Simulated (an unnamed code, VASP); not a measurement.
# Cross-check of BaZrO3 between VASP and the unnamed code, part 2 of 2

One calculation is typed for both programs; each brings its own data sets and cutoff. How far apart do they land?

VASP 6.6.1 and the unnamed code.

So far. Step 4 (Side by side): The walks stopped with -0.05 GPa left in the unnamed code and -0.02 GPa in VASP; each walk ends within a tolerance, so the volume difference is uncertain by about these residues over the bulk modulus, most in soft cells.

## (5) VASP: relaxation of cell and atoms, r2SCAN with rVV10

Level of this step: r2SCAN with rVV10; plane waves and PAW (Ba_sv, Zr_sv, O) (VASP).

The relaxed volume is the usual yardstick between codes: its relative difference is about their pressure difference at one cell divided by the bulk modulus.

Contents of INCAR:

```
SYSTEM = BaZrO3
PREC = Accurate
ENCUT = 520
EDIFF = 1E-07
NELM = 100
ISMEAR = 0
SIGMA = 0.03
LREAL = .FALSE.
ALGO = Normal
METAGGA = R2SCAN
LUSE_VDW = .TRUE.
IVDW_NL = 2
BPARAM = 11.95
CPARAM = 0.0093
LASPH = .TRUE.
NBANDS = 26
LORBIT = 11
LWAVE = .FALSE.
LCHARG = .FALSE.
KPAR = 4
IBRION = 2
NSW = 50
ISIF = 3
EDIFFG = -0.002
```

Contents of POSCAR:

```
BaZrO3
1.0
    4.1913400000      0.0000000000      0.0000000000
    0.0000000000      4.1913400000      0.0000000000
    0.0000000000      0.0000000000      4.1913400000
Ba Zr O
1 1 3
Direct
    0.0000000000      0.0000000000      0.0000000000
    0.5000000000      0.5000000000      0.5000000000
    0.5000000000      0.5000000000      0.0000000000
    0.5000000000      0.0000000000      0.5000000000
    0.0000000000      0.5000000000      0.5000000000
```

Contents of KPOINTS:

```
Automatic mesh
0
Gamma
6 6 6
0 0 0
```

PAW data sets: Ba_sv, Zr_sv and O (PBE family, release 64).

The run is started by

```sh
> mpirun -np 4 vasp_std
```

Numbers of over 12 decimals in the logs are rounded to 6 here.

The log of the run:

```text
[banner, memory and clock lines left out]
running    4 mpi-ranks, on    1 nodes
[...]
|                                                                             |
|               ----> ADVICE to this user running VASP <----                  |
|                                                                             |
|     You have switched on vdW-DFT.                                           |
|     This routine was written and supplied by Jiri Klimes. We recommend      |
|     that you carefully read and cite the following publications:            |
|       J. Klimes, D.R. Bowler, A. Michelides                                 |
|          J. Phys.: Cond Matt. 22 022201 (2010)                              |
|       J. Klimes, D.R. Bowler, A. Michelides                                 |
|          Phys. Rev. B. 83, 195131 (2011)                                    |
|     and references therein.                                                 |
|                                                                             |

[...]
DAV:   7    -0.841968138383E+02   -0.52299E-05   -0.53217E-06  1242   0.165E-02    0.637E-03
Total rVV10 correction in eV:      0.9060778    40.4481294
Total rVV10 correction in eV:      0.9060778    40.4481294
Total rVV10 correction in eV:      0.9060778    40.4481294
Total rVV10 correction in eV:      0.9060778    40.4481294
DAV:   8    -0.841968172627E+02   -0.34244E-05   -0.14533E-06  1386   0.764E-03    0.111E-03
Total rVV10 correction in eV:      0.9060788    40.4481294
Total rVV10 correction in eV:      0.9060788    40.4481294
Total rVV10 correction in eV:      0.9060788    40.4481294
Total rVV10 correction in eV:      0.9060788    40.4481294
DAV:   9    -0.841968172166E+02    0.46140E-07   -0.71354E-08   672   0.189E-03
Total rVV10 correction in eV:      0.9060808    40.4481294
Total rVV10 correction in eV:      0.9060808    40.4481294
Total rVV10 correction in eV:      0.9060808    40.4481294
Total rVV10 correction in eV:      0.9060808    40.4481294
Total rVV10 correction in eV:      0.9060783    40.4481294
Total rVV10 correction in eV:      0.9060783    40.4481294
Total rVV10 correction in eV:      0.9060783    40.4481294
Total rVV10 correction in eV:      0.9060783    40.4481294
   3 F= -.84196817E+02 E0= -.84196817E+02  d E =-.320034E-02
[...]
reached required accuracy - stopping structural energy minimisation
```

From OUTCAR (step 5):

```text
  Total        0.0000955      0.0000955      0.0000955      0.0000000     -0.0000000     -0.0000000
  in kB        0.0020586      0.0020586      0.0020586      0.0000000     -0.0000000     -0.0000000
  external PRESSURE =       0.0020586 kB  Pullay stress =       0.0000000 kB

 POSITION                                       TOTAL-FORCE (eV/Angst)
 -----------------------------------------------------------------------------------
      0.00000      0.00000      0.00000        -0.000000      0.000000      0.000000
      2.10202      2.10202      2.10202         0.000000      0.000000      0.000000
      2.10202      2.10202     -0.00000        -0.000000      0.000000      0.000000
      2.10202      0.00000      2.10202        -0.000000      0.000000      0.000000
      0.00000      2.10202      2.10202         0.000000      0.000000      0.000000
 -----------------------------------------------------------------------------------
    total drift:                                0.000000     -0.000000     -0.000000

  FREE ENERGIE OF THE ION-ELECTRON SYSTEM (eV)
  ---------------------------------------------------
  free  energy   TOTEN  =       -84.1968172166 eV

  energy  without entropy=      -84.1968172166  energy(sigma->0) =      -84.19681722

[... 2 parts as in an earlier step ...]

[... 2 further parts left out ...]
[key lines of the parts left out:]
E-fermi :   3.5459
```

## (6) the unnamed code: relaxation of cell and atoms, r2SCAN with rVV10

The same cell, functional, mesh and smearing now go to the unnamed code, which takes its cutoff from its data sets.

Contents of input.yaml:

```yaml
crystal:
  lattice:
    - [4.19134, 0.0, 0.0]
    - [0.0, 4.19134, 0.0]
    - [0.0, 0.0, 4.19134]
  atoms:
    - { symbol: Ba, position: [0.0, 0.0, 0.0] }
    - { symbol: Zr, position: [0.5, 0.5, 0.5] }
    - { symbol: O, position: [0.5, 0.5, 0.0] }
    - { symbol: O, position: [0.5, 0.0, 0.5] }
    - { symbol: O, position: [0.0, 0.5, 0.5] }
hamiltonian:
  xc: r2scan
  pseudopotentials: { kind: paw }
  dispersion: rvv10
kpoints:
  mp_grid: { grid: [6, 6, 6] }
scf:
  occupations: { method: gaussian, width: 0.03 }
relax:
  f_tol: 0.01
  max_steps: 60
  cell: { stress_tol: 0.05 }
output:
  forces: true
  stress: true
```

The run is started by

```sh
> dft run input.yaml --threads 4 --pin off --max-ram 9216MiB --backend cpu --events-out ev --progress --plain --runs-dir out
```

The log of the run:

```text
[...]
Crystal: 5 atoms, lattice volume = 73.631 Å³
Basis set: ecut = 500 eV, 1863 PW (Γ), exchange–correlation on 144×144×144 points (64 copies of the dense FFT grid, shifted against one another)
Bands: 25, of which v1, the nominal top of the filled ones, is band 20 counted from 1 (19 counted from 0)
Symmetry: 48 space group operations
[...]
k-points: 20 of 216
[...]
P = ⅓ Tr σ = -0.0001 GPa (-0.001 kbar)
--- Relaxed structure (3 steps of the walk, 3 accepted, 1 SCFs on fresh bases) ---
[...]
cell:  # Å, volume = 73.7379 Å³
    - [4.193374, 0, 0]
    - [0, 4.193374, 0.0]
    - [0, 0.0, 4.193374]
  atoms:
    - { symbol: Ba, position: [0, 0, 0] }
    - { symbol: Zr, position: [0.5, 0.5, 0.5] }
    - { symbol: O, position: [0.5, 0.5, 0] }
    - { symbol: O, position: [0.5, 0, 0.5] }
    - { symbol: O, position: [0, 0.5, 0.5] }
[key lines of the parts left out:]
SCF converged after 4 iterations
Free energy (F): -11871.075680 eV
Fermi energy:    11.352382 eV
```

Run time: 6.7 s. Hardware: 4 threads of Arm Neoverse V2, shared host; peak memory 0.58 GiB.

## (7) Differences

What differs besides the data sets and the points named for the pairs above, as far as they apply: VASP keeps PBE cores, the unnamed code makes them for the functional; the cutoff is 500 eV in the unnamed code and 520 eV in VASP. Total energies have different zeros and are not compared.

Compared:

```csv
quantity,unnamed code,VASP,difference
volume (Å³),73.74,74.30,-0.76 %
"edge a after relaxation, in the typed setting (Å)",4.193,4.204,-0.25 %
```

The walks stopped with 0.00 GPa left in the unnamed code and 0.00 GPa in VASP; each walk ends within a tolerance, so the volume difference is uncertain by about these residues over the bulk modulus, most in soft cells.

## (8) What came out

| Item | Value |
| --- | --- |
| difference in volume (relaxation of cell and atoms, PBEsol) | -0.69 % |
| difference in volume (relaxation of cell and atoms, r2SCAN with rVV10) | -0.76 % |

**Reading.** The difference in volume is -0.76 % (relaxation of cell and atoms, r2SCAN with rVV10), within the 1.2 % picked in this series as the mark of a large difference, as far as the stopping tolerances let one tell. Differences of this kind measure data sets and numerical settings, not the functional's error against experiment.

[Lines on the potential files, build, host, timing and source positions are cut from VASP's logs without a mark.]

[Logs are printed without paths, hosts, clocks, repeated set-up lines and the standing remarks that a program may print on its own settings, such as how far it seeks lower states.]

[Hosts, paths, dates, database ids (printed as entryN), source tags and the programs' standing remarks are cut or masked in the printed files.]
